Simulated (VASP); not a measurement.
# KCd3 (Fm-3m) in VASP: notebook

The runs below take KCd3 through single point, with PBEsol.

Program: VASP 6.6.1. These are calculated values, not measurements. Logs are shortened: lines on timing, memory, paths and dates and some standing lists are left out, and cuts for length are marked.

## (1) Starting point

Symmetry: Fm-3m, No. 225, cubic system. Conventional cell: a = 7.821 Å, b = 7.821 Å, c = 7.821 Å, α = 90.00°, β = 90.00°, γ = 90.00°. Around K (site symmetry m-3m) lie 8 Cd at 3.39 Å. Around Cd (site symmetry -43m) lie 4 K at 3.39 Å and 4 Cd at 3.39 Å. Cd (site symmetry m-3m) has 8 Cd at 3.39 Å as nearest neighbours.

The cell comes from a database or a generator and needn't be the stable form of this composition.

## (2) Single point, PBEsol

The input, INCAR:

```
SYSTEM = KCd3
PREC     = Accurate       ! precision mode
ENCUT    = 520            ! plane-wave cutoff, eV
EDIFF    = 1E-7           ! SCF threshold, eV
ISMEAR   = 0              ! smearing method
SIGMA    = 0.1            ! smearing width, eV
LREAL    = .FALSE.        ! projectors in reciprocal space
LASPH    = .TRUE.         ! aspherical terms in the spheres
NELM     = 80             ! most SCF steps
ALGO     = Normal         ! electronic algorithm
ISIF     = 2              ! what is computed and relaxed
LWAVE    = .FALSE.        ! write WAVECAR
LCHARG   = .FALSE.        ! write CHGCAR
GGA      = PS             ! functional
NBANDS   = 30             ! bands
```

The input, KPOINTS:

```
regular mesh
0
G
  5 5 5
  0 0 0
```

The input, POSCAR:

```
KCd3
1.0
    5.5306260000      0.0000000000      0.0000000000
    2.7653130000      4.7896626148      0.0000000000
    2.7653130000      1.5965542049      4.5157372194
K Cd
1 3
Direct
    0.0000000000      0.0000000000      0.0000000000
    0.2500000000      0.2500000000      0.2500000000
    0.7500000000      0.7500000000      0.7500000000
    0.5000000000      0.5000000000      0.5000000000
```

Potentials or basis: VASP PAW PBE potentials, release 64 (K_sv, Cd).

Launch:

```sh
$ cat potpaw_PBE.64/K_sv/POTCAR potpaw_PBE.64/Cd/POTCAR > POTCAR
$ mpirun -np 1 vasp_std > vasp.out
```

OUTCAR:

```text
SYSTEM = KCd3
   PREC = Accurate
   ENCUT = 520
   EDIFF = 1E-7
   ISMEAR = 0
   LREAL = .FALSE.
   LASPH = .TRUE.
   NELM = 80
   ISIF = 2
   GGA = PS

 ion  position               nearest neighbor table
   1  0.000  0.000  0.000-   3 3.39   2 3.39   3 3.39   2 3.39   3 3.39   2 3.39   3 3.39   2 3.39

   2  0.250  0.250  0.250-   1 3.39   4 3.39   4 3.39   1 3.39   1 3.39   4 3.39   1 3.39   4 3.39

   3  0.750  0.750  0.750-   4 3.39   1 3.39   4 3.39   1 3.39   4 3.39   1 3.39   4 3.39   1 3.39

   4  0.500  0.500  0.500-   2 3.39   3 3.39   3 3.39   2 3.39   2 3.39   3 3.39   2 3.39   3 3.39

  LATTYP: Found a face centered cubic cell.
 ALAT       =     7.8214862976

  Lattice vectors:

 A1 = (   5.5306260000,   0.0000000000,   0.0000000000)
 A2 = (   2.7653130000,   4.7896626148,   0.0000000000)
 A3 = (   2.7653130000,   1.5965542049,   4.5157372194)

Analysis of symmetry for initial positions (statically):
=====================================================================
 Subroutine PRICEL returns:
 Original cell was already a primitive cell.

 Routine SETGRP: Setting up the symmetry group for a
 face centered cubic supercell.

 Subroutine GETGRP returns: Found 48 space group operations
 (whereof 48 operations were pure point group operations)
 out of a pool of 48 trial point group operations.

The static configuration has the point symmetry O_h .

Analysis of symmetry for dynamics (positions and initial velocities):
=====================================================================
 Subroutine PRICEL returns:
 Original cell was already a primitive cell.

 Routine SETGRP: Setting up the symmetry group for a
 face centered cubic supercell.

 Subroutine GETGRP returns: Found 48 space group operations
 (whereof 48 operations were pure point group operations)
 out of a pool of 48 trial point group operations.

The dynamic configuration has the point symmetry O_h .

 Subroutine INISYM returns: Found 48 space group operations
 (whereof 48 operations are pure point group operations),
 and found     1 'primitive' translations

----------------------------------------------------------------------------------------

                                     Primitive cell

  volume of cell :     119.6211

  direct lattice vectors                    reciprocal lattice vectors
     5.530626000  0.000000000  0.000000000     0.180811358 -0.104391486 -0.073815928
     2.765313000  4.789662615  0.000000000     0.000000000  0.208782973 -0.073815928
     2.765313000  1.596554205  4.515737219     0.000000000  0.000000000  0.221447784

  length of vectors
     5.530626000  5.530626000  5.530626000     0.221447784  0.221447784  0.221447784

  position of ions in fractional coordinates (direct lattice)
     0.000000000  0.000000000  0.000000000
     0.250000000  0.250000000  0.250000000
     0.750000000  0.750000000  0.750000000
     0.500000000  0.500000000  0.500000000

  ion indices of the primitive-cell ions
   primitive index   ion index
                 1           1
                 2           2
                 3           3
                 4           4

----------------------------------------------------------------------------------------

 KPOINTS: regular mesh

Automatic generation of k-mesh.
 Grid dimensions read from file:
 generate k-points for:    5    5    5

 Generating k-lattice:

  Cartesian coordinates                     Fractional coordinates (reciprocal lattice)
     0.036162272 -0.020878297 -0.014763186     0.200000000  0.000000000  0.000000000
     0.000000000  0.041756595 -0.014763186     0.000000000  0.200000000  0.000000000
     0.000000000  0.000000000  0.044289557     0.000000000  0.000000000  0.200000000

  Length of vectors
     0.044289557  0.044289557  0.044289557

  Shift w.r.t. Gamma in fractional coordinates (k-lattice)
     0.000000000  0.000000000  0.000000000

 Subroutine IBZKPT returns following result:
 ===========================================

 Found     10 irreducible k-points:

 Following reciprocal coordinates:
            Coordinates               Weight
  0.000000  0.000000  0.000000      1.000000
  0.200000 -0.000000 -0.000000      8.000000
  0.400000  0.000000 -0.000000      8.000000
  0.200000  0.200000  0.000000      6.000000
  0.400000  0.200000 -0.000000     24.000000
 -0.400000  0.200000  0.000000     24.000000
 -0.200000  0.200000  0.000000     12.000000
  0.400000  0.400000 -0.000000      6.000000
 -0.400000  0.400000  0.000000     12.000000
 -0.400000  0.400000  0.200000     24.000000
   k-points           NKPTS =     10   k-points in BZ     NKDIM =     10   number of bands    NBANDS=     30
   number of dos      NEDOS =    301   number of ions     NIONS =      4
   total plane-waves  NPLWV =  74088
   dimension x,y,z NGX =    42 NGY =   42 NGZ =   42
   dimension x,y,z NGXF=    84 NGYF=   84 NGZF=   84
   ions per type =               1   3
   NGX,Y,Z   is equivalent  to a cutoff of  12.62, 12.62, 12.62 a.u.
   NGXF,Y,Z  is equivalent  to a cutoff of  25.25, 25.25, 25.25 a.u.
 SYSTEM =  KCd3
   PREC   = accura    normal or accurate (medium, high low for compatibility)
   ISTART =      0    job   : 0-new  1-cont  2-samecut
   ICHARG =      2    charge: 1-file 2-atom 10-const
   ISPIN  =      1    spin polarized calculation?
   LNONCOLLINEAR =      F non collinear calculations
   LSORBIT =      F    spin-orbit coupling
   LASPH  =      T    aspherical Exc in radial PAW
   ENCUT  =  520.0 eV  38.22 Ry    6.18 a.u.  10.28 10.28 10.28*2*pi/ulx,y,z
   NELM   =     80;   NELMIN=  2; NELMDL= -5     # of ELM steps
   EDIFF  = 0.1E-06   stopping-criterion for ELM
   LREAL  =      F    real-space projection
   EDIFFG = 0.1E-05   stopping-criterion for IOM
   NSW    =      0    number of steps for IOM
   IBRION =     -1    ionic relax: 0-MD 1-quasi-New 2-CG
   NFREE  =      0    steps in history (QN), initial steepest desc. (CG)
   ISIF   =      2    stress and relaxation
   ISYM   =      2    0-nonsym 1-usesym 2-fastsym
   POTIM  = 0.5000    time-step for ionic-motion
   TEBEG  =    0.0;   TEEND  =   0.0 temperature during run
   PSTRESS=    0.0 pullay stress
   NELECT =      45.0000    total number of electrons
   NUPDOWN=      -1.0000    fix difference up-down
   EMIN   =  10.00;   EMAX   =-10.00  energy-range for DOS
   EFERMI =   0.00;   METHOD = LEGACY
   ISMEAR =     0;   SIGMA  =   0.10  broadening in eV -4-tet -1-fermi 0-gaus
   EFERMI_NEDOS =   21; number of points for ismear=-14 and -15
   IALGO  =     38    algorithm
   IMIX   =      4    mixing-type and parameters
     AMIX     =   0.40;   BMIX     =  1.00
     AMIX_MAG =   1.60;   BMIX_MAG =  1.00
  volume/ion in A,a.u.               =      29.91       201.81
  Fermi-wavevector in a.u.,A,eV,Ry     =   1.181797  2.233273 19.002511  1.396645
  Thomas-Fermi vector in A             =   2.318064
   LORBIT       =      0    0 simple, 1 ext, 2 COOP (PROOUT), +10 PAW based schemes
   GGA     = PS    functional components
   LHFCALC =     F    Hartree Fock is set to
   AEXX    =    0.0000 exact exchange contribution
   IVDW    =     0    specifies the selected vdW correction
   LEPSILON=     F    determine dielectric tensor
   LRPA    =     F    only Hartree local field effects (RPA)
 non-spin polarized calculation
 Gauss-broadening in eV      SIGMA  =   0.10
  energy-cutoff  :      520.00
  volume of cell :      119.62
 maximum number of plane-waves:      3239
 NGX is ok and might be reduce to    42
   NGX = 21   NGY = 21   NGZ = 21

 number of electron      44.9999990 magnetization

 Free energy of the ion-electron system (eV)
  ---------------------------------------------------
  ext. energy  EPLUGINS =         0.00000000
  ---------------------------------------------------
  free energy    TOTEN  =        -4.29562126 eV

  energy without entropy =       -4.28158316  energy(sigma->0) =       -4.28860221

 E-fermi :   1.1423     XC(G=0):  -9.2792

 val. band max:        1.1350208714   @ k =   0.4000   0.2000  -0.0000
 cond. band min:       1.3764756312   @ k =  -0.4000   0.2000   0.0000
 fundamental gap:      0.2414547598
 Fermi energy:         1.1422508129

 k-point     1 :       0.0000    0.0000    0.0000
  band No.  band energies     occupation
      1     -29.5230      2.00000
      2     -13.1480      2.00000
      3     -13.1480      2.00000
      4     -13.1480      2.00000
      5      -7.6395      2.00000
      6      -7.6395      2.00000
[... 22 lines left out ...]
     29       5.8277      0.00000
     30       5.8277      0.00000

 k-point     2 :       0.2000   -0.0000   -0.0000
  band No.  band energies     occupation
      1     -29.5228      2.00000
      2     -13.1560      2.00000
      3     -13.1487      2.00000
      4     -13.1487      2.00000
      5      -7.5964      2.00000
      6      -7.5964      2.00000
[... 22 lines left out ...]
     29       5.8592      0.00000
     30       5.8592      0.00000

 k-point     3 :       0.4000    0.0000   -0.0000
  band No.  band energies     occupation
      1     -29.5224      2.00000
      2     -13.1686      2.00000
      3     -13.1499      2.00000
      4     -13.1499      2.00000
      5      -7.5692      2.00000
      6      -7.5692      2.00000
[... 22 lines left out ...]
     29       5.8704      0.00000
     30       6.4721      0.00000

 k-point     4 :       0.2000    0.2000    0.0000
  band No.  band energies     occupation
      1     -29.5227      2.00000
      2     -13.1574      2.00000
      3     -13.1493      2.00000
      4     -13.1493      2.00000
      5      -7.6037      2.00000
      6      -7.5705      2.00000
[... 154 lines left out ...]
     29       6.6302      0.00000
     30       7.2354      0.00000

 k-point     9 :      -0.4000    0.4000    0.0000
  band No.  band energies     occupation
      1     -29.5222      2.00000
      2     -13.1674      2.00000
      3     -13.1562      2.00000
      4     -13.1515      2.00000
      5      -7.5964      2.00000
      6      -7.5755      2.00000
[... 22 lines left out ...]
     29       6.7515      0.00000
     30       7.1775      0.00000

 k-point    10 :      -0.4000    0.4000    0.2000
  band No.  band energies     occupation
      1     -29.5222      2.00000
      2     -13.1647      2.00000
      3     -13.1576      2.00000
      4     -13.1520      2.00000
      5      -7.5916      2.00000
      6      -7.5789      2.00000
[... 22 lines left out ...]
     29       6.4967      0.00000
     30       6.7933      0.00000

------------------------ aborting loop because EDIFF is reached ----------------------------------------

  FORCE on cell =-STRESS in cart. coord.  units (eV):
  Direction    XX          YY          ZZ          XY          YZ          ZX
  --------------------------------------------------------------------------------------
  -------------------------------------------------------------------------------------
  Total       -1.5858339     -1.5858339     -1.5858339     -0.0000000      0.0000000     -0.0000000
  in kB      -21.2402886    -21.2402886    -21.2402886     -0.0000000      0.0000000     -0.0000000
  external PRESSURE =     -21.2402886 kB  Pullay stress =       0.0000000 kB

 VOLUME and BASIS-vectors are now :
 -----------------------------------------------------------------------------
  energy-cutoff  :      520.00
  volume of cell :      119.62
      direct lattice vectors                 reciprocal lattice vectors
     5.530626000  0.000000000  0.000000000     0.180811358 -0.104391486 -0.073815928
     2.765313000  4.789662615  0.000000000     0.000000000  0.208782973 -0.073815928
     2.765313000  1.596554205  4.515737219     0.000000000  0.000000000  0.221447784

 POSITION                                       TOTAL-FORCE (eV/Angst)
 -----------------------------------------------------------------------------------
      0.00000      0.00000      0.00000        -0.000000     -0.000000     -0.000000
      2.76531      1.59655      1.12893         0.000000      0.000000     -0.000000
      8.29594      4.78966      3.38680        -0.000000     -0.000000      0.000000
      5.53063      3.19311      2.25787        -0.000000     -0.000000     -0.000000
 -----------------------------------------------------------------------------------
    total drift:                               -0.000000     -0.000000     -0.000000

  FREE ENERGIE OF THE ION-ELECTRON SYSTEM (eV)
  ---------------------------------------------------
  free  energy   TOTEN  =        -4.2956212593 eV

  energy  without entropy=       -4.2815831577  energy(sigma->0) =       -4.28860221
```

It took 22 s on 1 thread of AMD EPYC 9R45 (Zen 5), shared host; peak memory 0.22 GiB.

Results:

```yaml
Free_energy: -4.2956 eV
Pressure: -2.1 GPa
Band_gap_on_the_k_mesh: none (metal or under the smearing width)
```

Caveat: the PAW data sets were made with another functional, which shifts forces and pressure a little.

## (3) Single point, PBEsol

The input, INCAR:

```
PREC     = Accurate       # precision mode
ENCUT    = 520            # plane-wave cutoff, eV
EDIFF    = 1E-6           # SCF threshold, eV
ISMEAR   = 0              # smearing method
SIGMA    = 0.05           # smearing width, eV
LREAL    = False          # projectors in reciprocal space
LASPH    = True           # aspherical terms in the spheres
NELM     = 60             # most SCF steps
ALGO     = Normal         # electronic algorithm
ISIF     = 2              # what is computed and relaxed
LWAVE    = False          # write WAVECAR
LCHARG   = True           # write CHGCAR
GGA      = PS             # functional
LELF     = True           # ELF
LVHAR    = True         
NBANDS   = 30             # bands
```

The input, KPOINTS:

```
Automatic mesh
0
Gamma
  5 5 5
```

POSCAR is that of step 2.

Potentials or basis: VASP PAW PBE potentials, release 64 (K_sv, Cd).

Launch:

```sh
$ cat potpaw_PBE.64/K_sv/POTCAR potpaw_PBE.64/Cd/POTCAR > POTCAR
$ mpirun -np 1 vasp_std > vasp.out
```

Wall time 21 s (1 thread of AMD EPYC 9R45 (Zen 5), shared host); peak memory 0.22 GiB.

It converged, with:

```yaml
Free_energy: -4.2893 eV
Pressure: -2.1 GPa
Band_gap_on_the_k_mesh: none (metal or under the smearing width)
```

Levels at points of the mesh, in eV from the Fermi level:
| k point | band 19 | band 20 | band 21 | band 22 | band 23 | band 24 | band 25 | band 26 |
| --- | --- | --- | --- | --- | --- | --- | --- | --- |
| (0.00, 0.00, 0.00) | -8.27 | -6.30 | -0.19 | 1.08 | 1.08 | 1.08 | 1.63 | 2.39 |

Caveat: the PAW data sets were made with another functional, which shifts forces and pressure a little.
